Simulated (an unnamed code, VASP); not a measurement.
**Two plane-wave programs on Si**

File INCAR:

```
SYSTEM = Si
ALGO = Normal
EDIFF = 1E-7
ENCUT = 520
GGA = PE
ISIF = 2
ISMEAR = 0
LASPH = .TRUE.
LCHARG = .TRUE.
LELF = .TRUE.
LREAL = .FALSE.
LVHAR = .TRUE.
LWAVE = .FALSE.
NBANDS = 11
NELM = 100
PREC = Accurate
SIGMA = 0.05
```

KPOINTS

```
k-points
0
G
  10 10 10
  0 0 0
```

POSCAR

```
Si
1.0
    0.0000000000      2.6342730580      3.1600739604
    2.6342730580      0.0000000000      3.1600739604
    2.6342730580      2.6342730580      0.0000000000
Si
2
Direct
    0.5000000000      0.5000000000      0.5000000000
    0.7500000000      0.7500000000      0.7500000000
```

Input for the unnamed code:

```yaml
crystal:
  lattice:
    - [0.0, 2.634273058, 3.1600739604]
    - [2.634273058, 0.0, 3.1600739604]
    - [2.634273058, 2.634273058, 0.0]
  atoms:
    - { symbol: Si, position: [0.5, 0.5, 0.5] }
    - { symbol: Si, position: [0.75, 0.75, 0.75] }
basis:
  ecutwfc: 420
kpoints:
  mp_grid: { grid: [10, 10, 10] }
hamiltonian:
  xc: pbe
scf:
  occupations: { method: gaussian, width: 0.05 }
output:
  forces: true
  stress: true
  eigenvalues: true
```

Alike in both runs: task single point; functional PBE; k mesh 10 × 10 × 10; occupations gaussian, width 0.05 eV; no spin polarisation.

|  | VASP | unnamed code |
| --- | --- | --- |
| version | VASP 6.6.1 | unnamed code |
| potentials or method | VASP PAW PBE potentials, release 64 (Si), cutoff 520 eV | scalar-relativistic, plane waves, PAW |
| valence electrons in the cell | 8 | 8 |

```csv
,VASP,unnamed code,unnamed code less VASP
gap on the k mesh at the Fermi level (eV),none,none,-
pressure (GPa),-5.7,-5.7,+0.06
"traceless stress, the component that is largest in VASP (GPa)",-13.88,-13.85,+0.034
```

A gap of «none» marks a metal or a gap that the smearing closes. With one functional, cell and mesh, what is left measures potentials, basis and numerics.

How long it took:

|  | unnamed code | VASP |
| --- | --- | --- |
| wall time | 2.2 s | not given |
| run on | 1 thread | 1 core |
| processor | Arm Neoverse V1 | Intel Xeon 8259CL |
| launch command | `dft run input.yaml --threads 1 --pin off --max-ram 2048MiB --backend cpu --events-out ev --progress --plain --runs-dir out` | `mpirun -np 1 vasp_std > vasp.out` |

Each run was timed once on a shared host, so it is rough. A run may also have computed things that aren't shown. The unnamed code was a development build. These times show the scale of the cost.
